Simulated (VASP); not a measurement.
# InAs, energy along a vibration (SMASS = -2): which settings are enough?

InAs, atoms displaced along the mode, 2 atoms in the cell. R2SCAN, energy along a line of displacements; PAW potentials In_d, As (PBE set). VASP 6.6.1.

Wanted: harmonic frequency within 1 %.

Mode: optical mode at Gamma along x.

POSCAR of the starting run:
```
InAs
1.0
    0.0000000000      3.0180000000      3.0180000000
    3.0180000000      0.0000000000      3.0180000000
    3.0180000000      3.0180000000      0.0000000000
In As
1 1
Direct
    0.0052334707     -0.0052334707     -0.0052334707
    0.2419796603      0.2580203397      0.2580203397

    0.0078973074   0.0000000000   0.0000000000
   -0.0121026926   0.0000000000   0.0000000000
```

The series start from k mesh: 5 × 5 × 5; Cutoff (eV): 320; Step along the mode (Å): 0.02; Electronic threshold (eV): 1e-7; Precision and projection: Accurate, reciprocal space. Each series keeps the choices made before it, and each single choice may use up half of a tolerance.

## k mesh

| k mesh | Harmonic frequency (THz) | Time (s) |
|---|---|---|
| 2 × 2 × 2 | 6.808 | 42 |
| 3 × 3 × 3 | 6.69 | 50 |
| 4 × 4 × 4 | 6.646 | 79 |
| 5 × 5 × 5 | 6.631 | 116 |
| 6 × 6 × 6 | 6.622 | 189 |
| 7 × 7 × 7 (reference) | 6.62 | 300 |

## Cutoff (eV)

| Cutoff (eV) | Harmonic frequency (THz) | Time (s) |
|---|---|---|
| 170 | 6.673 | 31 |
| 210 | 6.643 | 38 |
| 240 | 6.638 | 39 |
| 280 | 6.64 | 39 |
| 320 | 6.646 | 79 |
| 360 (reference) | 6.65 | 76 |

## Electronic threshold (eV)

| Electronic threshold (eV) | Harmonic frequency (THz) | Time (s) |
|---|---|---|
| 0.001 | 6.789 | 26 |
| 0.0001 | 6.676 | 26 |
| 1e-5 | 6.675 | 28 |
| 1e-6 | 6.675 | 33 |
| 1e-7 | 6.675 | 37 |
| 1e-8 (reference) | 6.675 | 45 |

## Precision and projection

| Precision and projection | Harmonic frequency (THz) | Time (s) |
|---|---|---|
| Accurate, reciprocal space | 6.676 | 26 |
| Normal, reciprocal space | 6.713 | 17 |
| Normal, Auto | 6.719 | 18 |

## Question

The rows run from the loosest to the tightest (no order: precision and projection). For each series: choose the loosest value from which every tighter one stays within half of the tolerance; where there is no order, keep the first row unless others stay within half of the tolerance and take at least 30 % less time, and then take the fastest.

## Answer

- k mesh: 4 × 4 × 4
- Cutoff (eV): 170
- Electronic threshold (eV): 0.0001
- Precision and projection: Accurate, reciprocal space

Also changed on the way: Step along the mode (Å): 0.04.

## All choices together

| Input | Harmonic frequency (THz) | Time (s) |
|---|---|---|
| defaults on a coarse mesh (naive) | 6.272 | 4.4 |
| chosen settings | 6.676 | 26 |
| reference settings throughout | 6.627 | 315 |

The tolerance is met.

## The input

INCAR:
```
ALGO     = Normal         # electronic algorithm
EDIFF    = 1E-4           # SCF threshold, eV
ENCUT    = 170            # plane-wave cutoff, eV
IBRION   = 0              # ionic algorithm
ISMEAR   = 0              # smearing method
ISYM     = 0            
KPAR     = 2            
LASPH    = T              # aspherical terms in the spheres
LCHARG   = F              # write CHGCAR
LMIXTAU  = T            
LREAL    = F              # projectors in reciprocal space
LWAVE    = F              # write WAVECAR
METAGGA  = R2SCAN         # meta-GGA
NELMIN   = 4            
NSW      = 9              # ionic steps
POTIM    = 1              # step
PREC     = Accurate       # precision mode
SIGMA    = 0.03           # smearing width, eV
SMASS    = -2            
```

KPOINTS:
```
Automatic mesh
0
Gamma
  4 4 4
  0 0 0
```

POSCAR:
```
InAs
1.0
    0.0000000000      3.0180000000      3.0180000000
    3.0180000000      0.0000000000      3.0180000000
    3.0180000000      3.0180000000      0.0000000000
In As
1 1
Direct
    0.0104669415     -0.0104669415     -0.0104669415
    0.2339593206      0.2660406794      0.2660406794

    0.0157946147   0.0000000000   0.0000000000
   -0.0242053853   0.0000000000   0.0000000000
```

Commands:
```
cat potpaw_PBE.64/In_d/POTCAR potpaw_PBE.64/As/POTCAR > POTCAR
mpirun -np 2 vasp_std > vasp.out
```

Limits: NELMIN = 4 forces that many electronic steps, so a loose EDIFF looks better here than it is.

The chosen input took VASP 6.6.1 26 s on 2 cores (Intel Xeon 6975P-C (Granite Rapids)), a shared host.

## An input that fails: electronic threshold far too loose

It runs to its end, but against the unchanged starting input it is off by 132 % in the harmonic frequency.

Changes against the starting input:
```
- EDIFF = 1e-07
- NELMIN = 4
+ EDIFF = 0.1
```
